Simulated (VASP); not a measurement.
# KRb2RhF6 (Fm-3m) in VASP: notebook

Runs on KRb2RhF6. Level: r2SCAN. Tasks: relaxation of the atoms.

Everything below comes from runs of VASP 6.6.1. Logs are shortened: lines on timing, memory, paths and dates and some standing lists are left out, and cuts for length are marked.

**1. The cell of the first run**

Symmetry: Fm-3m, No. 225, cubic system. Conventional cell: a = 8.845 Å, b = 8.845 Å, c = 8.845 Å, α = 90.00°, β = 90.00°, γ = 90.00°. Within 3.2 Å of K (site symmetry m-3m) lie 6 F at 2.46 Å. Rb (site symmetry -43m) has 12 F at 3.14 Å and 4 K at 3.83 Å and 4 Rh at 3.83 Å within 4.1 Å. Rh (site symmetry m-3m) has 6 F at 1.97 Å within 2.6 Å. F (site symmetry 4mm) has 1 Rh at 1.97 Å and 1 K at 2.46 Å within 2.6 Å.

**2. Relaxation of the atoms, r2SCAN**

POSCAR reads:

```
KRb2RhF6
1.0
    0.0000000000      4.4223116000      4.4223116000
    4.4223116000      0.0000000000      4.4223116000
    4.4223116000      4.4223116000      0.0000000000
K Rb Rh F
1 2 1 6
Direct
    0.5000000000      0.5000000000      0.5000000000
    0.2500000000      0.2500000000      0.2500000000
    0.7500000000      0.7500000000      0.7500000000
    0.0000000000      0.0000000000      0.0000000000
    0.7776053400      0.2223946600      0.2223946600
    0.2223946600      0.7776053400      0.2223946600
    0.2223946600      0.7776053400      0.7776053400
    0.7776053400      0.2223946600      0.7776053400
    0.2223946600      0.2223946600      0.7776053400
    0.7776053400      0.7776053400      0.2223946600
```

INCAR.step1 reads:

```
SYSTEM = KRb2RhF6
PREC = Accurate
ENCUT = 580
ISMEAR = -1
SIGMA = 0.02
LREAL = .False.
LASPH = .True.
NELM = 120
GGA = PE
ALGO = Normal
EDIFF = 1E-5
LWAVE = .True.
LCHARG = .False.
GGA_COMPAT = .False.
IBRION = 2
EDIFFG = -0.01
NELMIN = 4
NSW = 100
KPAR = 4
```

INCAR.step2 reads:

```
SYSTEM = KRb2RhF6
PREC = Accurate
ENCUT = 580
EDIFF = 1E-7
ISMEAR = -1
SIGMA = 0.02
LREAL = .False.
LASPH = .True.
NELM = 120
ALGO = Normal
ISIF = 2
LWAVE = .False.
LCHARG = .False.
METAGGA = R2SCAN
LMIXTAU = .True.
IBRION = 2
NSW = 50
EDIFFG = -0.01
ISTART = 1
GGA_COMPAT = .False.
NELMIN = 4
KPAR = 4
```

KPOINTS reads:

```
regular mesh
0
Gamma
  6 6 6
  0 0 0
```

Potentials or basis: VASP PAW PBE potentials, release 64 (K_sv, Rb_sv, Rh_pv, F).

Launch:

```bash
$ cat potpaw_PBE.64/K_sv/POTCAR potpaw_PBE.64/Rb_sv/POTCAR potpaw_PBE.64/Rh_pv/POTCAR potpaw_PBE.64/F/POTCAR > POTCAR
$ cp INCAR.step1 INCAR
$ mpirun -np 4 vasp_std > vasp.out
$ cp INCAR.step2 INCAR
$ mpirun -np 4 vasp_std > vasp.out
```

OUTCAR:

```text
SYSTEM = KRb2RhF6
   PREC = Accurate
   ENCUT = 580
   EDIFF = 1E-7
   ISMEAR = -1
   LREAL = .False.
   LASPH = .True.
   NELM = 120
   ISIF = 2
   METAGGA = R2SCAN
   IBRION = 2
   NSW = 50
   EDIFFG = -0.01
   ISTART = 1
   NELMIN = 4

 ion  position               nearest neighbor table
   1  0.500  0.500  0.500-   5 2.46   6 2.46   7 2.46   8 2.46   9 2.46  10 2.46   2 3.83   2 3.83
                             2 3.83   3 3.83   3 3.83   3 3.83   3 3.83   2 3.83
   2  0.250  0.250  0.250-   5 3.14   8 3.14   6 3.14   7 3.14   7 3.14   8 3.14   5 3.14   6 3.14
                             9 3.14  10 3.14  10 3.14   9 3.14   4 3.83   4 3.83   4 3.83   1 3.83
   3  0.750  0.750  0.750-   7 3.14   8 3.14   5 3.14   6 3.14   5 3.14   8 3.14   6 3.14   7 3.14
                             9 3.14  10 3.14  10 3.14   9 3.14   1 3.83   1 3.83   4 3.83   1 3.83
   4  0.000  0.000  0.000-   5 1.97   6 1.97   7 1.97   8 1.97   9 1.97  10 1.97   3 3.83   3 3.83
                             3 3.83   2 3.83   2 3.83   2 3.83   3 3.83   2 3.83
   5  0.778  0.222  0.222-   4 1.97   1 2.46   3 3.14   2 3.14   3 3.14   2 3.14
   6  0.222  0.778  0.222-   4 1.97   1 2.46   3 3.14   2 3.14   3 3.14   2 3.14
   7  0.222  0.778  0.778-   4 1.97   1 2.46   3 3.14   3 3.14   2 3.14   2 3.14
   8  0.778  0.222  0.778-   4 1.97   1 2.46   3 3.14   3 3.14   2 3.14   2 3.14
   9  0.222  0.222  0.778-   4 1.97   1 2.46   3 3.14   2 3.14   3 3.14   2 3.14
  10  0.778  0.778  0.222-   4 1.97   1 2.46   3 3.14   3 3.14   2 3.14   2 3.14

  LATTYP: Found a face centered cubic cell.
 ALAT       =     8.8446232000

  Lattice vectors:

 A1 = (   0.0000000000,   4.4223116000,   4.4223116000)
 A2 = (   4.4223116000,   0.0000000000,   4.4223116000)
 A3 = (   4.4223116000,   4.4223116000,   0.0000000000)

Analysis of symmetry for initial positions (statically):
=====================================================================
 Subroutine PRICEL returns:
 Original cell was already a primitive cell.

 Routine SETGRP: Setting up the symmetry group for a
 face centered cubic supercell.

 Subroutine GETGRP returns: Found 48 space group operations
 (whereof 48 operations were pure point group operations)
 out of a pool of 48 trial point group operations.

The static configuration has the point symmetry O_h .

Analysis of symmetry for dynamics (positions and initial velocities):
=====================================================================
 Subroutine PRICEL returns:
 Original cell was already a primitive cell.

 Routine SETGRP: Setting up the symmetry group for a
 face centered cubic supercell.

 Subroutine GETGRP returns: Found 48 space group operations
 (whereof 48 operations were pure point group operations)
 out of a pool of 48 trial point group operations.

The dynamic configuration has the point symmetry O_h .

 Subroutine INISYM returns: Found 48 space group operations
 (whereof 48 operations are pure point group operations),
 and found     1 'primitive' translations

----------------------------------------------------------------------------------------

                                     Primitive cell

  volume of cell :     172.9729

  direct lattice vectors                    reciprocal lattice vectors
     0.000000000  4.422311600  4.422311600    -0.113063042  0.113063042  0.113063042
     4.422311600  0.000000000  4.422311600     0.113063042 -0.113063042  0.113063042
     4.422311600  4.422311600  0.000000000     0.113063042  0.113063042 -0.113063042

  length of vectors
     6.254093042  6.254093042  6.254093042     0.195830932  0.195830932  0.195830932

  position of ions in fractional coordinates (direct lattice)
     0.500000000  0.500000000  0.500000000
     0.250000000  0.250000000  0.250000000
     0.750000000  0.750000000  0.750000000
     0.000000000  0.000000000  0.000000000
     0.777605340  0.222394660  0.222394660
     0.222394660  0.777605340  0.222394660
     0.222394660  0.777605340  0.777605340
     0.777605340  0.222394660  0.777605340
     0.222394660  0.222394660  0.777605340
     0.777605340  0.777605340  0.222394660

  ion indices of the primitive-cell ions
   primitive index   ion index
                 1           1
                 2           2
                 3           3
                 4           4
                 5           5
                 6           6
                 7           7
                 8           8
                 9           9
                10          10

----------------------------------------------------------------------------------------

 KPOINTS: regular mesh

Automatic generation of k-mesh.
 Grid dimensions read from file:
 generate k-points for:    6    6    6

 Generating k-lattice:

  Cartesian coordinates                     Fractional coordinates (reciprocal lattice)
    -0.018843840  0.018843840  0.018843840     0.166666667  0.000000000  0.000000000
     0.018843840 -0.018843840  0.018843840     0.000000000  0.166666667  0.000000000
     0.018843840  0.018843840 -0.018843840     0.000000000  0.000000000  0.166666667

  Length of vectors
     0.032638489  0.032638489  0.032638489

  Shift w.r.t. Gamma in fractional coordinates (k-lattice)
     0.000000000  0.000000000  0.000000000

 Subroutine IBZKPT returns following result:
 ===========================================

 Found     16 irreducible k-points:

 Following reciprocal coordinates:
            Coordinates               Weight
  0.000000  0.000000  0.000000      1.000000
  0.166667  0.000000  0.000000      8.000000
  0.333333  0.000000  0.000000      8.000000
  0.500000  0.000000  0.000000      4.000000
  0.166667  0.166667  0.000000      6.000000
  0.333333  0.166667  0.000000     24.000000
[... 8 lines left out ...]
 -0.333333  0.333333  0.166667     24.000000
 -0.333333  0.500000  0.166667     12.000000
   k-points           NKPTS =     16   k-points in BZ     NKDIM =     16   number of bands    NBANDS=     50
   number of dos      NEDOS =    301   number of ions     NIONS =     10
   total plane-waves  NPLWV = 125000
   dimension x,y,z NGX =    50 NGY =   50 NGZ =   50
   dimension x,y,z NGXF=   100 NGYF=  100 NGZF=  100
   ions per type =               1   2   1   6
   NGX,Y,Z   is equivalent  to a cutoff of  13.29, 13.29, 13.29 a.u.
   NGXF,Y,Z  is equivalent  to a cutoff of  26.58, 26.58, 26.58 a.u.
 SYSTEM =  KRb2RhF6
   PREC   = accura    normal or accurate (medium, high low for compatibility)
   ISTART =      1    job   : 0-new  1-cont  2-samecut
   ICHARG =      0    charge: 1-file 2-atom 10-const
   ISPIN  =      1    spin polarized calculation?
   LNONCOLLINEAR =      F non collinear calculations
   LSORBIT =      F    spin-orbit coupling
   LASPH  =      T    aspherical Exc in radial PAW
   ENCUT  =  580.0 eV  42.63 Ry    6.53 a.u.  12.28 12.28 12.28*2*pi/ulx,y,z
   NELM   =    120;   NELMIN=  4; NELMDL=  0     # of ELM steps
   EDIFF  = 0.1E-06   stopping-criterion for ELM
   LREAL  =      F    real-space projection
   EDIFFG = -.1E-01   stopping-criterion for IOM
   NSW    =     50    number of steps for IOM
   IBRION =      2    ionic relax: 0-MD 1-quasi-New 2-CG
   NFREE  =      1    steps in history (QN), initial steepest desc. (CG)
   ISIF   =      2    stress and relaxation
   ISYM   =      2    0-nonsym 1-usesym 2-fastsym
   POTIM  = 0.5000    time-step for ionic-motion
   TEBEG  =    0.0;   TEEND  =   0.0 temperature during run
   PSTRESS=    0.0 pullay stress
   NELECT =      84.0000    total number of electrons
   NUPDOWN=      -1.0000    fix difference up-down
   EMIN   =  10.00;   EMAX   =-10.00  energy-range for DOS
   EFERMI =   0.00;   METHOD = LEGACY
   ISMEAR =    -1;   SIGMA  =   0.02  broadening in eV -4-tet -1-fermi 0-gaus
   EFERMI_NEDOS =   21; number of points for ismear=-14 and -15
   IALGO  =     38    algorithm
   IMIX   =      4    mixing-type and parameters
     AMIX     =   0.40;   BMIX     =  1.00
     AMIX_MAG =   1.60;   BMIX_MAG =  1.00
  volume/ion in A,a.u.               =      17.30       116.73
  Fermi-wavevector in a.u.,A,eV,Ry     =   1.286793  2.431686 22.529009  1.655835
  Thomas-Fermi vector in A             =   2.418846
   LORBIT       =      0    0 simple, 1 ext, 2 COOP (PROOUT), +10 PAW based schemes
   METAGGA = R2SCAN    functional components
   LHFCALC =     F    Hartree Fock is set to
   AEXX    =    0.0000 exact exchange contribution
   IVDW    =     0    specifies the selected vdW correction
   LEPSILON=     F    determine dielectric tensor
   LRPA    =     F    only Hartree local field effects (RPA)
 conjugate gradient relaxation of ions
 non-spin polarized calculation
  energy-cutoff  :      580.00
  volume of cell :      172.97
 maximum number of plane-waves:      5577
 NGX is ok and might be reduce to    50
   NGX = 25   NGY = 25   NGZ = 25

--------------------------------------- Ionic step        1  -------------------------------------------

 number of electron      84.0000004 magnetization

 Free energy of the ion-electron system (eV)
  ---------------------------------------------------
  ext. energy  EPLUGINS =         0.00000000
  ---------------------------------------------------
  free energy    TOTEN  =      -102.79577548 eV

  energy without entropy =     -102.79577548  energy(sigma->0) =     -102.79577548

------------------------ aborting loop because EDIFF is reached ----------------------------------------

  FORCE on cell =-STRESS in cart. coord.  units (eV):
  Direction    XX          YY          ZZ          XY          YZ          ZX
  --------------------------------------------------------------------------------------
  -------------------------------------------------------------------------------------
  Total        1.5860974      1.5860974      1.5860974     -0.0000000      0.0000000     -0.0000000
  in kB       14.6913743     14.6913743     14.6913743     -0.0000000      0.0000000     -0.0000000
  external PRESSURE =      14.6913743 kB  Pullay stress =       0.0000000 kB
[... 73 lines left out ...]
  energy  without entropy=     -102.8042433118  energy(sigma->0) =     -102.80424331

--------------------------------------- Ionic step        3  -------------------------------------------

 number of electron      84.0000000 magnetization

 Free energy of the ion-electron system (eV)
  ---------------------------------------------------
  ext. energy  EPLUGINS =         0.00000000
  ---------------------------------------------------
  free energy    TOTEN  =      -102.80437681 eV

  energy without entropy =     -102.80437681  energy(sigma->0) =     -102.80437681

 E-fermi :   0.7544     XC(G=0):  -9.5038

 val. band max:        0.2497889070   @ k =   0.5000   0.5000   0.0000
 cond. band min:       3.0582005675   @ k =   0.5000   0.5000   0.0000
 fundamental gap:      2.8084116605
 Fermi energy:         0.7543758339

 k-point     1 :       0.0000    0.0000    0.0000
  band No.  band energies     occupation
      1     -47.2657      2.00000
      2     -47.2657      2.00000
      3     -47.2657      2.00000
      4     -28.8021      2.00000
      5     -26.0972      2.00000
      6     -26.0515      2.00000
[... 874 lines left out ...]
  FREE ENERGIE OF THE ION-ELECTRON SYSTEM (eV)
  ---------------------------------------------------
  free  energy   TOTEN  =      -102.8043768073 eV

  energy  without entropy=     -102.8043768073  energy(sigma->0) =     -102.80437681

 reached required accuracy - stopping structural energy minimisation
```

It took 5.3 min on 4 MPI ranks of Intel Xeon 6975P-C (Granite Rapids), shared host; peak memory 0.51 GiB.

What came out:

```yaml
Free_energy: -102.8044 eV
Energy_gained_by_relaxing: 0.9 meV/atom
Ionic_steps: 3
Pressure_after_relaxing: 0.9 GPa
Band_gap_on_the_k_mesh: 2.81 eV, direct
```

Step by step:
| step | energy change (eV) | largest force (eV/Å) | pressure (GPa) |
| --- | --- | --- | --- |
| 1 | 0.0000 | 0.2597 | 1.47 |
| 2 | -0.0085 | 0.0316 | 0.82 |
| 3 | -0.0086 | 0.0001 | 0.89 |

Final structure:
```yaml
crystal:
  lattice:
    - [0.00000, 4.42231, 4.42231]
    - [4.42231, 0.00000, 4.42231]
    - [4.42231, 4.42231, 0.00000]
  atoms:
    - { symbol: K, position: [0.50000, 0.50000, 0.50000] }
    - { symbol: Rb, position: [0.25000, 0.25000, 0.25000] }
    - { symbol: Rb, position: [0.75000, 0.75000, 0.75000] }
    - { symbol: Rh, position: [0.00000, 0.00000, 0.00000] }
    - { symbol: F, position: [0.77635, 0.22365, 0.22365] }
    - { symbol: F, position: [0.22365, 0.77635, 0.22365] }
    - { symbol: F, position: [0.22365, 0.77635, 0.77635] }
    - { symbol: F, position: [0.77635, 0.22365, 0.77635] }
    - { symbol: F, position: [0.22365, 0.22365, 0.77635] }
    - { symbol: F, position: [0.77635, 0.77635, 0.22365] }
```

Caveat: the PAW data sets were made with another functional, which shifts forces and pressure a little.

**3. Relaxation of the atoms, r2SCAN**

This run uses another cell than the first one, of 17.65 Å³/atom, 1.020 times its volume.

POSCAR, as its differences from that of step 2:

```diff
@@ -2,5 +2,5 @@
 1.0
-    0.0000000000      4.4223116000      4.4223116000
-    4.4223116000      0.0000000000      4.4223116000
-    4.4223116000      4.4223116000      0.0000000000
+    0.0000000000      4.4521929900      4.4521929900
+    4.4521929900      0.0000000000      4.4521929900
+    4.4521929900      4.4521929900      0.0000000000
 K Rb Rh F
```

INCAR.step1 reads:

```
  PREC = Accurate
  ENCUT = 580
  ISMEAR = -1
  SIGMA = 0.02
  LREAL = False
  LASPH = True
  NELM = 120
  GGA = PE
  ALGO = Normal
  EDIFF = 1E-5
  LWAVE = True
  LCHARG = False
  GGA_COMPAT = False
  IBRION = 2
  EDIFFG = -0.01
  NELMIN = 4
  NSW = 100
  KPAR = 4
```

INCAR.step2 reads:

```
  PREC = Accurate
  ENCUT = 580
  EDIFF = 1E-7
  ISMEAR = -1
  SIGMA = 0.02
  LREAL = False
  LASPH = True
  NELM = 120
  ALGO = Normal
  ISIF = 2
  LWAVE = False
  LCHARG = False
  METAGGA = R2SCAN
  LMIXTAU = True
  IBRION = 2
  NSW = 50
  EDIFFG = -0.01
  ISTART = 1
  GGA_COMPAT = False
  NELMIN = 4
  KPAR = 4
```

KPOINTS reads:

```
Automatic mesh
0
Gamma
  6 6 6
```

Potentials or basis: VASP PAW PBE potentials, release 64 (K_sv, Rb_sv, Rh_pv, F).

Launch:

```bash
$ cat potpaw_PBE.64/K_sv/POTCAR potpaw_PBE.64/Rb_sv/POTCAR potpaw_PBE.64/Rh_pv/POTCAR potpaw_PBE.64/F/POTCAR > POTCAR
$ cp INCAR.step1 INCAR
$ mpirun -np 4 vasp_std > vasp.out
$ cp INCAR.step2 INCAR
$ mpirun -np 4 vasp_std > vasp.out
```

It took 5.3 min on 4 MPI ranks of Intel Xeon 6975P-C (Granite Rapids), shared host; peak memory 0.5 GiB.

It converged, with:

- Free energy: -102.8195 eV
- Energy gained by relaxing: 0.1 meV/atom
- Ionic steps: 2
- Pressure after relaxing: -0.1 GPa
- Largest force after relaxing: 0.004 eV/Å
- Band gap on the k mesh: 2.77 eV, direct

Forces in eV/Å, atoms in the order of the input:
```
K    0.000  0.000  0.000
Rb   0.000  0.000  0.000
Rb   0.000  0.000  0.000
Rh   0.000  0.000  0.000
F   -0.004  0.000  0.000
F    0.000 -0.004  0.000
F    0.004  0.000  0.000
F    0.000  0.004  0.000
F    0.000  0.000 -0.004
F    0.000  0.000  0.004
```

The path:
| step | energy change (eV) | largest force (eV/Å) | pressure (GPa) |
| --- | --- | --- | --- |
| 1 | 0.0000 | 0.0670 | 0.10 |
| 2 | -0.0006 | 0.0040 | -0.06 |

Final structure:
```xyz
10
Lattice="0.0000 4.4522 4.4522 4.4522 0.0000 4.4522 4.4522 4.4522 0.0000" Properties=species:S:1:pos:R:3 pbc="T T T"
K     4.4522    4.4522    4.4522
Rb    2.2261    2.2261    2.2261
Rb    6.6783    6.6783    6.6783
Rh    8.9044    4.4522    4.4522
F     1.9835    4.4522    4.4522
F     4.4522    1.9835    4.4522
F     6.9209    4.4522    4.4522
F     4.4522    6.9209    4.4522
F     4.4522    4.4522    1.9835
F     4.4522    4.4522    6.9209
```

Levels at points of the mesh, in eV from the valence-band top:
```csv
k point,band 39,band 40,band 41,band 42,band 43,band 44,band 45,band 46
"(0.00, 0.00, 0.00)",-3.05,-0.12,-0.12,-0.12,2.90,2.90,4.58,7.06
"(0.50, 0.00, 0.00)",-3.14,-0.08,-0.05,-0.05,3.03,3.03,6.63,6.66
"(0.50, 0.50, 0.00)",-3.06,-0.16,0.00,0.00,2.77,2.92,6.61,7.49
```

Caveat: the PAW data sets were made with another functional, which shifts forces and pressure a little. r2SCAN opens gaps a little over a GGA but as a rule still falls short of measured ones.
